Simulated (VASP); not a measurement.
# LuSb: energy along a vibration (SMASS = -2)

LuSb, R3m (no. 160), 2 atoms in the cell. PBEsol, energy along a line of displacements; PAW potentials Lu, Sb (PBE set).

Mode: optical mode at Gamma along [111]; Step along the mode (Å): 0.01.

## Input

INCAR:
```
SYSTEM = LuSb
ALGO     = Normal         ! electronic algorithm
EDIFF    = 1E-8           ! SCF threshold, eV
ENCUT    = 390            ! plane-wave cutoff, eV
GGA      = PS             ! functional
IBRION   = 0              ! ionic algorithm
ISMEAR   = 0              ! smearing method
ISYM     = 0            
KPAR     = 2            
LASPH    = .True.         ! aspherical terms in the spheres
LCHARG   = .False.        ! write CHGCAR
LREAL    = .False.        ! projectors in reciprocal space
LWAVE    = .False.        ! write WAVECAR
NELMIN   = 4            
NSW      = 9              ! ionic steps
POTIM    = 1              ! step
PREC     = Accurate       ! precision mode
SIGMA    = 0.03           ! smearing width, eV
SMASS    = -2            
```

KPOINTS:
```
Automatic mesh
0
Gamma
  7 7 7
  0 0 0
```

POSCAR:
```
LuSb
1.0
    0.0000000000      3.0393308489      3.0393308489
    3.0393308489      0.0000000000      3.0393308489
    3.0393308489      3.0393308489      0.0000000000
Lu Sb
1 1
Direct
   -0.0015589754     -0.0015589754     -0.0015589754
    0.5022402179      0.5022402179      0.5022402179

    0.0023691210   0.0023691210   0.0023691210
   -0.0034043817  -0.0034043817  -0.0034043817
```

Commands:
```
cat potpaw_PBE.64/Lu/POTCAR potpaw_PBE.64/Sb/POTCAR > POTCAR
mpirun -np 2 vasp_std > vasp.out
```

## Result

- Harmonic frequency (THz, negative if unstable): 4.01
- Force constant (eV/Å²): 4.73
- Cubic term (eV/Å³): 0.0
- Quartic term (eV/Å⁴): 1

Energy along the mode:

| Displacement (Å) | Energy (meV) |
|---|---|
| -0.040 | 3.784 |
| -0.030 | 2.128 |
| -0.020 | 0.946 |
| -0.010 | 0.236 |
| 0.000 | 0.000 |
| 0.010 | 0.236 |
| 0.020 | 0.946 |
| 0.030 | 2.128 |
| 0.040 | 3.784 |

OSZICAR:
```
N       E                     dE             d eps       ncg     rms          rms(c)
DAV:   1     0.116587605597E+03    0.11659E+03   -0.10492E+04  8165   0.390E+03
DAV:   2    -0.212154396954E+01   -0.11871E+03   -0.11528E+03  6759   0.388E+02
DAV:   3    -0.113602158624E+02   -0.92387E+01   -0.91229E+01  7696   0.825E+01
DAV:   4    -0.118007127646E+02   -0.44050E+00   -0.43760E+00 10927   0.145E+01
DAV:   5    -0.118081140779E+02   -0.74013E-02   -0.73913E-02  8473   0.182E+00    0.600E+00
DAV:   6    -0.115570070603E+02    0.25111E+00   -0.70549E-01 10501   0.215E+01    0.329E+00
DAV:   7    -0.115225095453E+02    0.34498E-01   -0.27464E-01 10198   0.346E+00    0.102E+00
DAV:   8    -0.115204462675E+02    0.20633E-02   -0.26514E-02  9819   0.227E+00    0.182E-01
DAV:   9    -0.115205163062E+02   -0.70039E-04   -0.16548E-03 10625   0.637E-01    0.838E-02
DAV:  10    -0.115206232279E+02   -0.10692E-03   -0.50359E-04  8970   0.234E-01    0.346E-02
DAV:  11    -0.115206036930E+02    0.19535E-04   -0.84035E-05  9521   0.725E-02    0.938E-03
DAV:  12    -0.115206032349E+02    0.45802E-06   -0.11364E-05  8997   0.242E-02    0.394E-03
[... left out ...]
      7 T=  2878. E= -.11151400E+02 F= -.11523442E+02 E0= -.11523206E+02  EK= 0.37204E+00 SP= 0.00E+00 SK= 0.00E+00
      8 T=  2878. E= -.11150218E+02 F= -.11522260E+02 E0= -.11522024E+02  EK= 0.37204E+00 SP= 0.00E+00 SK= 0.00E+00
[... last step whole ...]
       N       E                     dE             d eps       ncg     rms          rms(c)
DAV:   1    -0.115206025532E+02    0.16570E-02   -0.18104E-03  7154   0.115E+00    0.784E-05
DAV:   2    -0.115206029825E+02   -0.42934E-06   -0.87946E-07  6388   0.503E-03    0.352E-05
DAV:   3    -0.115206029847E+02   -0.21619E-08   -0.25004E-08  4905   0.825E-04    0.222E-05
DAV:   4    -0.115206029843E+02    0.41018E-09   -0.11581E-09  3997   0.325E-04
      9 T=  2878. E= -.11148561E+02 F= -.11520603E+02 E0= -.11520367E+02  EK= 0.37204E+00 SP= 0.00E+00 SK= 0.00E+00
```

Limits: NELMIN = 4 forces that many electronic steps, so a loose EDIFF looks better here than it is.

VASP 6.6.1 took 473 s on 2 cores (AMD EPYC 7571), a shared host.
